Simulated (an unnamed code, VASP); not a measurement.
This is a calculation of VB4Os for the unnamed code.

The input input.yaml:

```yaml
crystal:
  lattice:
    - [2.8774873876, 0.0, 0.0]
    - [-1.4387436938, 2.4919771768, 0.0]
    - [0.0, 0.0, 7.453705]
  atoms:
    - { symbol: Os, position: [0.3333333333, 0.6666666667, 0.5], spin: 1.0 }
    - { symbol: V, position: [0.0, 0.0, 0.0], spin: 2.0 }
    - { symbol: B, position: [0.0, 0.0, 0.290516] }
    - { symbol: B, position: [0.3333333333, 0.6666666667, 0.203077] }
    - { symbol: B, position: [0.3333333333, 0.6666666667, 0.796923] }
    - { symbol: B, position: [0.0, 0.0, 0.709484] }
hamiltonian:
  xc: pbe
  pseudopotentials: { kind: paw }
magnetization:
  spin_polarized: true
kpoints:
  mp_grid: { grid: [11, 11, 4] }
scf:
  occupations: { method: fermi_dirac, width: 0.05 }
output:
  forces: true
  stress: true
  eigenvalues: true
```

Potentials or basis: unnamed-code PAW.

The run is started by

```sh
$ dft run input.yaml --threads 2 --pin off --max-ram 5120MiB --backend cpu --events-out ev --progress --plain --runs-dir out
```

Set up the same calculation for VASP 6.6.1. Potentials there: VASP PAW PBE potentials, release 64 (Os, V_sv, B).

As run (the cutoff follows the program's own potentials):

INCAR

```
PREC     = Accurate       # precision mode
ENCUT    = 520            # plane-wave cutoff, eV
EDIFF    = 1E-7           # SCF threshold, eV
ISMEAR   = -1             # smearing method
SIGMA    = 0.05           # smearing width, eV
LREAL    = False          # projectors in reciprocal space
LASPH    = True           # aspherical terms in the spheres
NELM     = 100            # most SCF steps
ALGO     = Normal         # electronic algorithm
ISIF     = 2              # what is computed and relaxed
LWAVE    = False          # write WAVECAR
LCHARG   = False          # write CHGCAR
ISPIN    = 2              # spin polarisation
MAGMOM   = 1 2 0 0 0 0    # initial moments
LORBIT   = 11             # projections on sites
LMAXMIX  = 4              # l up to which the mixer works
GGA      = PE             # functional
NBANDS   = 30             # bands
```

The input KPOINTS:

```
Automatic mesh
0
Gamma
  11 11 4
```

Contents of POSCAR:

```
VB4Os
1.0
    2.8774873876      0.0000000000      0.0000000000
   -1.4387436938      2.4919771768      0.0000000000
    0.0000000000      0.0000000000      7.4537050000
Os V B
1 1 4
Direct
    0.3333333333      0.6666666667      0.5000000000
    0.0000000000      0.0000000000      0.0000000000
    0.0000000000      0.0000000000      0.2905160000
    0.3333333333      0.6666666667      0.2030770000
    0.3333333333      0.6666666667      0.7969230000
    0.0000000000      0.0000000000      0.7094840000
```

Potentials or basis: VASP PAW PBE potentials, release 64 (Os, V_sv, B).

Command:

```bash
$ cat potpaw_PBE.64/Os/POTCAR potpaw_PBE.64/V_sv/POTCAR potpaw_PBE.64/B/POTCAR > POTCAR
$ mpirun -np 1 vasp_std > vasp.out
```

Both were run:

|  | VASP | unnamed code | unnamed code less VASP |
| --- | --- | --- | --- |
| gap on the k mesh at the Fermi level (eV) | none | none | - |
| pressure (GPa) | -0.2 | -0.7 | -0.54 |
| largest component of the traceless stress (GPa) | 0.07 | 0.18 | +0.108 |
| rms of the force components (eV/Å) | 0.020 | 0.027 | +0.0070 |
| net moment per atom (μB) | 0.00 | 0.00 | 0.000 |

Atom by atom the forces differ by 0.011 eV/Å (rms over components). A gap of «none» marks a metal or a gap that the smearing closes. The functional is the same, so the differences come from potentials, cutoffs and numerics. The two sets of potentials don't hold the same shells in valence.

Caveats: the starting moments weren't kept (unnamed code). Spin-orbit coupling is left out, which matters for the levels of Os.

Cost of the runs:

|  | unnamed code | VASP |
| --- | --- | --- |
| wall time | 11 s | not given |
| run on | 2 threads | 1 core |
| processor | Arm Neoverse V1 | Intel Xeon 6975P-C (Granite Rapids) |
| launch command | `dft run input.yaml --threads 2 --pin off --max-ram 5120MiB --backend cpu --events-out ev --progress --plain --runs-dir out` | `mpirun -np 1 vasp_std > vasp.out` |

Each time is that of a single run on a host shared with other jobs, which can slow it. A time includes anything else that the run computed. The unnamed code was a development build.
